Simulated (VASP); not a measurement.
# CSO (P1) in VASP: a series of runs

Runs on CSO. Level: r2SCAN. Tasks: single point.

All numbers are computed with VASP 6.6.1; they aren't measurements. Logs are shortened: lines on timing, memory, paths and dates and some standing lists are left out, and cuts for length are marked.

## (1) The cell of the first run

The typed cell holds 3 atoms: a = 4.308 Å, b = 4.308 Å, c = 4.308 Å, α = 99.74°, β = 99.74°, γ = 99.74°.

The cell comes from a database or a generator and needn't be the stable form of this composition.

## (2) Single point, r2SCAN (atom 2 (S) moved by (-0.150, +0.000) A along x and y)

POSCAR reads:

```
CSO
1.0
    3.2939890256      1.9017854507      2.0235195782
   -3.2939890256      1.9017854507      2.0235195782
    0.0000000000     -3.8035709013      2.0235195782
C S O
1 1 1
Direct
    0.7977030000      0.7977030000      0.7977030000
    0.5182352538      0.5637727462      0.5410040000
    0.9914930000      0.9914930000      0.9914930000
```

INCAR.step1 reads:

```
SYSTEM = CSO
  PREC = Accurate
  ENCUT = 520
  ISMEAR = 0
  SIGMA = 0.05
  LREAL = .False.
  LASPH = .True.
  NELM = 100
  NBANDS = 15
  GGA = PE
  ALGO = Normal
  EDIFF = 1E-4
  LWAVE = .True.
  LCHARG = .False.
```

INCAR.step2 reads:

```
SYSTEM = CSO
  PREC = Accurate
  ENCUT = 520
  EDIFF = 1E-6
  ISMEAR = 0
  SIGMA = 0.05
  LREAL = .False.
  LASPH = .True.
  NELM = 100
  ALGO = Normal
  ISIF = 2
  LWAVE = .False.
  LCHARG = .False.
  METAGGA = R2SCAN
  LMIXTAU = .True.
  NBANDS = 15
  ISTART = 1
```

KPOINTS reads:

```
Automatic mesh
0
Gamma
  6 6 6
  0 0 0
```

Potentials or basis: VASP PAW PBE potentials, release 64 (C, S, O).

Launch:

```sh
$ cat potpaw_PBE.64/C/POTCAR potpaw_PBE.64/S/POTCAR potpaw_PBE.64/O/POTCAR > POTCAR
$ cp INCAR.step1 INCAR
$ mpirun -np 1 vasp_std > vasp.out
$ cp INCAR.step2 INCAR
$ mpirun -np 1 vasp_std > vasp.out
```

OUTCAR:

```text
SYSTEM = CSO
   PREC = Accurate
   ENCUT = 520
   EDIFF = 1E-6
   ISMEAR = 0
   LREAL = .False.
   LASPH = .True.
   NELM = 100
   ISIF = 2
   METAGGA = R2SCAN
   ISTART = 1

 ion  position               nearest neighbor table
   1  0.798  0.798  0.798-   3 1.18   2 1.57
   2  0.518  0.564  0.541-   1 1.57
   3  0.991  0.991  0.991-   1 1.18

  LATTYP: Found a trigonal (rhomboedric) cell.
 ALAT       =     4.3083387848
 COS(alpha) =    -0.1691079086

  Lattice vectors:

 A1 = (   3.2939890256,   1.9017854507,   2.0235195782)
 A2 = (  -3.2939890256,   1.9017854507,   2.0235195782)
 A3 = (   0.0000000000,  -3.8035709013,   2.0235195782)

Analysis of symmetry for initial positions (statically):
=====================================================================
 Subroutine PRICEL returns:
 Original cell was already a primitive cell.

 Routine SETGRP: Setting up the symmetry group for a
 trigonal (rhombohedral) supercell.

 Subroutine GETGRP returns: Found  1 space group operations
 (whereof  1 operations were pure point group operations)
 out of a pool of 12 trial point group operations.

The static configuration has the point symmetry C_1 .

Analysis of symmetry for dynamics (positions and initial velocities):
=====================================================================
 Subroutine PRICEL returns:
 Original cell was already a primitive cell.

 Routine SETGRP: Setting up the symmetry group for a
 trigonal (rhombohedral) supercell.

 Subroutine GETGRP returns: Found  1 space group operations
 (whereof  1 operations were pure point group operations)
 out of a pool of 12 trial point group operations.

The dynamic configuration has the point symmetry C_1 .

 Subroutine INISYM returns: Found  1 space group operations
 (whereof  1 operations are pure point group operations),
 and found     1 'primitive' translations

----------------------------------------------------------------------------------------

                                     Primitive cell

  volume of cell :      76.0575

  direct lattice vectors                    reciprocal lattice vectors
     3.293989026  1.901785451  2.023519578     0.151791641  0.087636945  0.164729483
    -3.293989026  1.901785451  2.023519578    -0.151791641  0.087636945  0.164729483
     0.000000000 -3.803570901  2.023519578     0.000000000 -0.175273890  0.164729483

  length of vectors
     4.308338785  4.308338785  4.308338785     0.240534278  0.240534278  0.240534278

  position of ions in fractional coordinates (direct lattice)
     0.797703000  0.797703000  0.797703000
     0.518235254  0.563772746  0.541004000
     0.991493000  0.991493000  0.991493000

  ion indices of the primitive-cell ions
   primitive index   ion index
                 1           1
                 2           2
                 3           3

----------------------------------------------------------------------------------------

 KPOINTS: Automatic mesh

Automatic generation of k-mesh.
 Grid dimensions read from file:
 generate k-points for:    6    6    6

 Generating k-lattice:

  Cartesian coordinates                     Fractional coordinates (reciprocal lattice)
     0.025298607  0.014606157  0.027454914     0.166666667  0.000000000 -0.000000000
    -0.025298607  0.014606157  0.027454914     0.000000000  0.166666667 -0.000000000
     0.000000000 -0.029212315  0.027454914    -0.000000000 -0.000000000  0.166666667

  Length of vectors
     0.040089046  0.040089046  0.040089046

  Shift w.r.t. Gamma in fractional coordinates (k-lattice)
     0.000000000  0.000000000  0.000000000

 Subroutine IBZKPT returns following result:
 ===========================================

 Found    112 irreducible k-points:

 Following reciprocal coordinates:
            Coordinates               Weight
  0.000000  0.000000  0.000000      1.000000
  0.166667 -0.000000  0.000000      2.000000
 -0.000000  0.166667  0.000000      2.000000
  0.000000  0.000000  0.166667      2.000000
  0.333333  0.000000 -0.000000      2.000000
  0.000000  0.333333 -0.000000      2.000000
[... 16 lines left out ...]
 -0.166667  0.500000  0.000000      2.000000
  0.166667 -0.000000  0.500000      2.000000
 [... further k-points ...]
   k-points           NKPTS =    112   k-points in BZ     NKDIM =    112   number of bands    NBANDS=     15
   number of dos      NEDOS =    301   number of ions     NIONS =      3
   total plane-waves  NPLWV =  32768
   dimension x,y,z NGX =    32 NGY =   32 NGZ =   32
   dimension x,y,z NGXF=    64 NGYF=   64 NGZF=   64
   ions per type =               1   1   1
   NGX,Y,Z   is equivalent  to a cutoff of  12.35, 12.35, 12.35 a.u.
   NGXF,Y,Z  is equivalent  to a cutoff of  24.70, 24.70, 24.70 a.u.
 SYSTEM =  CSO
   PREC   = accura    normal or accurate (medium, high low for compatibility)
   ISTART =      1    job   : 0-new  1-cont  2-samecut
   ICHARG =      0    charge: 1-file 2-atom 10-const
[... 36 lines left out ...]
   LRPA    =     F    only Hartree local field effects (RPA)
 non-spin polarized calculation
 Gauss-broadening in eV      SIGMA  =   0.05
  energy-cutoff  :      520.00
  volume of cell :       76.06
 maximum number of plane-waves:      2060
   NGX = 15   NGY = 15   NGZ = 15

 number of electron      15.9999996 magnetization

 Free energy of the ion-electron system (eV)
  ---------------------------------------------------
  ext. energy  EPLUGINS =         0.00000000
  ---------------------------------------------------
  free energy    TOTEN  =       -25.44030519 eV

  energy without entropy =      -25.44030519  energy(sigma->0) =      -25.44030519

 E-fermi :  -2.6710     XC(G=0):  -7.0386

 val. band max:       -2.9531974000   @ k =   0.5000  -0.0000   0.0000
 cond. band min:       2.1655320070   @ k =   0.0000   0.0000   0.0000
 fundamental gap:      5.1187294070
 Fermi energy:        -2.6710487887

 k-point     1 :       0.0000    0.0000    0.0000
  band No.  band energies     occupation
      1     -25.4021      2.00000
      2     -16.9424      2.00000
      3      -9.7630      2.00000
      4      -7.3076      2.00000
      5      -7.2540      2.00000
      6      -7.1880      2.00000
      7      -3.1205      2.00000
      8      -3.1178      2.00000
      9       2.1655      0.00000
     10       2.4282      0.00000
     11       3.3741      0.00000
     12       6.1476      0.00000
     13       9.1914      0.00000
     14       9.7983      0.00000
     15      10.8974      0.00000

 k-point     2 :       0.1667   -0.0000    0.0000
  band No.  band energies     occupation
      1     -25.3999      2.00000
      2     -16.9403      2.00000
      3      -9.6836      2.00000
      4      -7.4321      2.00000
      5      -7.2742      2.00000
      6      -7.2477      2.00000
      7      -3.1809      2.00000
      8      -3.0780      2.00000
      9       2.3609      0.00000
     10       2.4687      0.00000
     11       3.7465      0.00000
     12       6.0811      0.00000
     13       8.6797      0.00000
     14       9.5686      0.00000
     15      10.6128      0.00000

 k-point     3 :      -0.0000    0.1667    0.0000
  band No.  band energies     occupation
      1     -25.4001      2.00000
      2     -16.9404      2.00000
      3      -9.6835      2.00000
      4      -7.4403      2.00000
      5      -7.2656      2.00000
      6      -7.2205      2.00000
      7      -3.2135      2.00000
      8      -3.0926      2.00000
      9       2.2194      0.00000
     10       2.4870      0.00000
     11       3.8477      0.00000
     12       6.1712      0.00000
     13       9.0379      0.00000
     14       9.3035      0.00000
     15      10.6604      0.00000
[... 343 lines left out ...]
 k-point    23 :      -0.1667    0.5000    0.0000
  band No.  band energies     occupation
      1     -25.3929      2.00000
      2     -16.9208      2.00000
      3      -9.4855      2.00000
      4      -7.7710      2.00000
      5      -7.4134      2.00000
      6      -7.2928      2.00000
      7      -3.3990      2.00000
      8      -3.0355      2.00000
      9       2.4637      0.00000
     10       2.7340      0.00000
     11       5.4213      0.00000
     12       6.3715      0.00000
     13       7.3720      0.00000
     14       8.2700      0.00000
     15      10.3098      0.00000

 k-point    24 :       0.1667   -0.0000    0.5000
  band No.  band energies     occupation
      1     -25.3926      2.00000
      2     -16.9202      2.00000
      3      -9.4863      2.00000
      4      -7.7856      2.00000
      5      -7.4247      2.00000
      6      -7.3087      2.00000
      7      -3.3596      2.00000
      8      -3.0015      2.00000
      9       2.4461      0.00000
     10       2.8709      0.00000
     11       5.4312      0.00000
     12       6.1043      0.00000
     13       7.4234      0.00000
     14       8.1969      0.00000
     15      10.2691      0.00000

 [... further k-points ...]

------------------------ aborting loop because EDIFF is reached ----------------------------------------

  FORCE on cell =-STRESS in cart. coord.  units (eV):
  Direction    XX          YY          ZZ          XY          YZ          ZX
  --------------------------------------------------------------------------------------
  -------------------------------------------------------------------------------------
  Total       -0.2162947     -0.1748659     -2.2011138      0.0276705     -0.0061378     -0.1167499
  in kB       -4.5563191     -3.6836074    -46.3671869      0.5828872     -0.1292950     -2.4593754
  external PRESSURE =     -18.2023711 kB  Pullay stress =       0.0000000 kB

 VOLUME and BASIS-vectors are now :
 -----------------------------------------------------------------------------
  energy-cutoff  :      520.00
  volume of cell :       76.06
      direct lattice vectors                 reciprocal lattice vectors
     3.293989026  1.901785451  2.023519578     0.151791641  0.087636945  0.164729483
    -3.293989026  1.901785451  2.023519578    -0.151791641  0.087636945  0.164729483
     0.000000000 -3.803570901  2.023519578     0.000000000 -0.175273890  0.164729483

 POSITION                                       TOTAL-FORCE (eV/Angst)
 -----------------------------------------------------------------------------------
      0.00000      0.00000      4.84250        -0.655617     -0.003604      0.234459
     -0.15000      0.00000      3.28420         0.354660      0.006520      0.631422
      0.00000      0.00000      6.01892         0.300958     -0.002915     -0.865881
 -----------------------------------------------------------------------------------
    total drift:                               -0.000122      0.000029      0.000091

  FREE ENERGIE OF THE ION-ELECTRON SYSTEM (eV)
  ---------------------------------------------------
  free  energy   TOTEN  =       -25.4403051898 eV

  energy  without entropy=      -25.4403051898  energy(sigma->0) =      -25.44030519
```

Wall time 5.3 min (1 thread of AMD EPYC 7R13 (Zen 3), shared host); peak memory 0.24 GiB.

What came out:

```
Free energy            : -25.4403 eV
Pressure               : -1.8 GPa
Largest force          : 0.917 eV/Å
Band gap on the k mesh : 5.12 eV, indirect (least direct gap 5.28 eV)
```

Forces on the atoms (eV/Å):
```
C   -0.656 -0.004  0.234
S    0.355  0.007  0.631
O    0.301 -0.003 -0.866
```

Levels at points of the mesh, in eV from the valence-band top:
```csv
k point,band 5,band 6,band 7,band 8,band 9,band 10,band 11,band 12
"(0.00, 0.00, 0.00)",-4.30,-4.23,-0.17,-0.16,5.12,5.38,6.33,9.10
"(0.50, 0.00, 0.00)",-4.45,-4.33,-0.40,0.00,5.46,5.99,8.45,8.92
"(0.00, 0.50, 0.00)",-4.41,-4.30,-0.52,-0.05,5.35,5.77,8.68,9.27
"(0.00, 0.00, 0.50)",-4.44,-4.31,-0.47,-0.02,5.33,5.92,8.68,8.96
"(0.50, 0.50, 0.00)",-4.44,-4.33,-0.23,-0.16,5.33,5.68,7.61,9.44
"(0.50, 0.00, 0.50)",-4.42,-4.36,-0.22,-0.12,5.33,5.75,7.69,9.33
"(0.00, 0.50, 0.50)",-4.46,-4.29,-0.24,-0.21,5.23,5.64,7.57,9.57
"(0.50, 0.50, 0.50)",-4.65,-4.61,-0.56,-0.48,5.97,6.16,8.08,9.98
```

Caveat: the standard files for N, O and F lose accuracy on very short bonds; the PAW data sets were made with another functional, which shifts forces and pressure a little.

## (3) Single point, r2SCAN (atom 2 (S) moved by (+0.000, -0.300) A along x and y)

Changes to POSCAR since step 2:

```diff
@@ -9,3 +9,3 @@
     0.7977030000      0.7977030000      0.7977030000
-    0.5182352538      0.5637727462      0.5410040000
+    0.5147129165      0.5147129165      0.5935861669
     0.9914930000      0.9914930000      0.9914930000
```

INCAR.step1 reads:

```
PREC     = Accurate       # precision mode
ENCUT    = 520            # plane-wave cutoff, eV
ISMEAR   = 0              # smearing method
SIGMA    = 0.05           # smearing width, eV
LREAL    = F              # projectors in reciprocal space
LASPH    = T              # aspherical terms in the spheres
NELM     = 100            # most SCF steps
NBANDS   = 15             # bands
GGA      = PE             # functional
ALGO     = Normal         # electronic algorithm
EDIFF    = 1E-4           # SCF threshold, eV
LWAVE    = T              # write WAVECAR
LCHARG   = F              # write CHGCAR
```

INCAR.step2 reads:

```
PREC     = Accurate       # precision mode
ENCUT    = 520            # plane-wave cutoff, eV
EDIFF    = 1E-7           # SCF threshold, eV
ISMEAR   = 0              # smearing method
SIGMA    = 0.05           # smearing width, eV
LREAL    = F              # projectors in reciprocal space
LASPH    = T              # aspherical terms in the spheres
NELM     = 100            # most SCF steps
ALGO     = Normal         # electronic algorithm
ISIF     = 2              # what is computed and relaxed
LWAVE    = F              # write WAVECAR
LCHARG   = F              # write CHGCAR
METAGGA  = R2SCAN         # meta-GGA
LMIXTAU  = T            
NBANDS   = 15             # bands
ISTART   = 1
```

KPOINTS reads:

```
Automatic mesh
0
Gamma
  6 6 6
```

Potentials or basis: VASP PAW PBE potentials, release 64 (C, S, O).

Launch:

```sh
$ cat potpaw_PBE.64/C/POTCAR potpaw_PBE.64/S/POTCAR potpaw_PBE.64/O/POTCAR > POTCAR
$ cp INCAR.step1 INCAR
$ mpirun -np 1 vasp_std > vasp.out
$ cp INCAR.step2 INCAR
$ mpirun -np 1 vasp_std > vasp.out
```

It used 170 s of CPU time on 1 thread of AMD EPYC 7R13 Processor (Zen 3), with other jobs on the host, which was overloaded at the time.

The run converged. Its results:

* Free energy: -25.3558 eV
* Pressure: -2.8 GPa
* Largest force: 1.595 eV/Å
* Band gap on the k mesh: 4.91 eV, indirect (least direct gap 5.08 eV)

Forces in eV/Å, atoms in the order of the input:
```
C    0.000 -1.398 -0.438
S    0.000  0.808  1.375
O    0.000  0.590 -0.938
```

Stress tensor (GPa, compression positive):
```
-0.22  0.00  0.00
 0.00 -0.89 -0.91
 0.00 -0.91 -7.15
```

Levels at points of the mesh, in eV from the valence-band top:
| k point | band 5 | band 6 | band 7 | band 8 | band 9 | band 10 | band 11 | band 12 |
| --- | --- | --- | --- | --- | --- | --- | --- | --- |
| (0.00, 0.00, 0.00) | -4.38 | -4.28 | -0.20 | -0.19 | 4.91 | 4.96 | 6.52 | 8.89 |
| (0.50, 0.00, 0.00) | -4.55 | -4.42 | -0.46 | 0.00 | 5.08 | 5.82 | 8.35 | 8.73 |
| (0.00, 0.00, 0.50) | -4.46 | -4.39 | -0.62 | -0.12 | 5.17 | 5.32 | 8.46 | 9.58 |
| (0.50, 0.50, 0.00) | -4.51 | -4.48 | -0.28 | -0.10 | 5.02 | 5.72 | 7.68 | 9.21 |
| (0.50, 0.00, 0.50) | -4.56 | -4.39 | -0.29 | -0.24 | 5.00 | 5.48 | 7.45 | 9.48 |
| (0.50, 0.50, 0.50) | -4.77 | -4.68 | -0.59 | -0.50 | 5.57 | 6.11 | 7.89 | 9.64 |

Caveat: the standard files for N, O and F lose accuracy on very short bonds; the PAW data sets were made with another functional, which shifts forces and pressure a little.

## (4) Single point, r2SCAN (atom 2 (S) moved by (-0.300, +0.000) A along x and y)

Changes to POSCAR since step 3:

```diff
@@ -9,3 +9,3 @@
     0.7977030000      0.7977030000      0.7977030000
-    0.5147129165      0.5147129165      0.5935861669
+    0.4954665077      0.5865414923      0.5410040000
     0.9914930000      0.9914930000      0.9914930000
```

INCAR.step1 reads:

```
  ALGO = Normal
  EDIFF = 1E-4
  ENCUT = 520
  GGA = PE
  ISMEAR = 0
  LASPH = T
  LCHARG = F
  LREAL = F
  LWAVE = T
  NBANDS = 15
  NELM = 100
  PREC = Accurate
  SIGMA = 0.05
```

INCAR.step2 reads:

```
  ALGO = Normal
  EDIFF = 1E-6
  ENCUT = 520
  ISIF = 2
  ISMEAR = 0
  ISTART = 1
  LASPH = T
  LCHARG = F
  LMIXTAU = T
  LREAL = F
  LWAVE = F
  METAGGA = R2SCAN
  NBANDS = 15
  NELM = 100
  PREC = Accurate
  SIGMA = 0.05
```

KPOINTS reads:

```
k-points
0
Gamma
  6 6 6
```

Launch:

```sh
$ cat potpaw_PBE.64/C/POTCAR potpaw_PBE.64/S/POTCAR potpaw_PBE.64/O/POTCAR > POTCAR
$ cp INCAR.step1 INCAR
$ mpirun -np 1 vasp_std > vasp.out
$ cp INCAR.step2 INCAR
$ mpirun -np 1 vasp_std > vasp.out
```

Run time: 5.8 min. Hardware: 1 thread of AMD EPYC 7R13 (Zen 3), shared host; peak memory 0.24 GiB.

It converged, with:

```yaml
Free_energy: -25.3531 eV
Pressure: -2.7 GPa
Largest_force: 1.609 eV/Å
Band_gap_on_the_k_mesh: 4.65 eV, indirect (least direct gap 4.85 eV)
```

Forces in eV/Å, atoms in the order of the input:
```
C   -1.413 -0.015 -0.439
S    0.835  0.027  1.375
O    0.577 -0.012 -0.936
```

Stress tensor (GPa, compression positive):
```
-0.75  0.13 -0.97
 0.13 -0.32 -0.05
-0.97 -0.05 -7.15
```

Levels at points of the mesh, in eV from the valence-band top:
```
           k point  band 6  band 7  band 8  band 9  band 10  band 11
(0.00, 0.00, 0.00)   -4.27   -0.21   -0.20    4.65     5.25     6.47
(0.50, 0.00, 0.00)   -4.44   -0.37    0.00    5.25     5.83     8.08
(0.00, 0.50, 0.00)   -4.38   -0.62   -0.11    4.97     5.53     8.48
(0.00, 0.00, 0.50)   -4.39   -0.54   -0.04    4.92     5.78     8.65
(0.50, 0.50, 0.00)   -4.43   -0.29   -0.18    5.14     5.49     7.48
(0.50, 0.00, 0.50)   -4.49   -0.28   -0.11    5.07     5.66     7.64
(0.00, 0.50, 0.50)   -4.35   -0.33   -0.27    4.85     5.45     7.47
(0.50, 0.50, 0.50)   -4.69   -0.63   -0.48    5.64     6.03     7.86
```

Caveat: the standard files for N, O and F lose accuracy on very short bonds; the PAW data sets were made with another functional, which shifts forces and pressure a little. A k mesh can miss the band edges.

## (5) Summary

```tsv
cell	gap on the mesh (eV)	pressure (GPa)	largest force (eV/Å)
atom 2 (S) moved by (-0.150, +0.000) A along x and y	5.12	-1.8	0.92
atom 2 (S) moved by (+0.000, -0.300) A along x and y	4.91	-2.8	1.60
atom 2 (S) moved by (-0.300, +0.000) A along x and y	4.65	-2.7	1.61
```

Alike in all rows: task single point; level r2SCAN; potentials or basis VASP PAW PBE potentials, release 64 (C, S, O); no spin polarisation; k mesh 6 × 6 × 6; cutoff (eV) 520; smearing gaussian 0.05 eV.

Caveats: the standard files for N, O and F lose accuracy on very short bonds; the PAW data sets were made with another functional, which shifts forces and pressure a little.

Absolute energies hang on the potentials; compare differences alone.
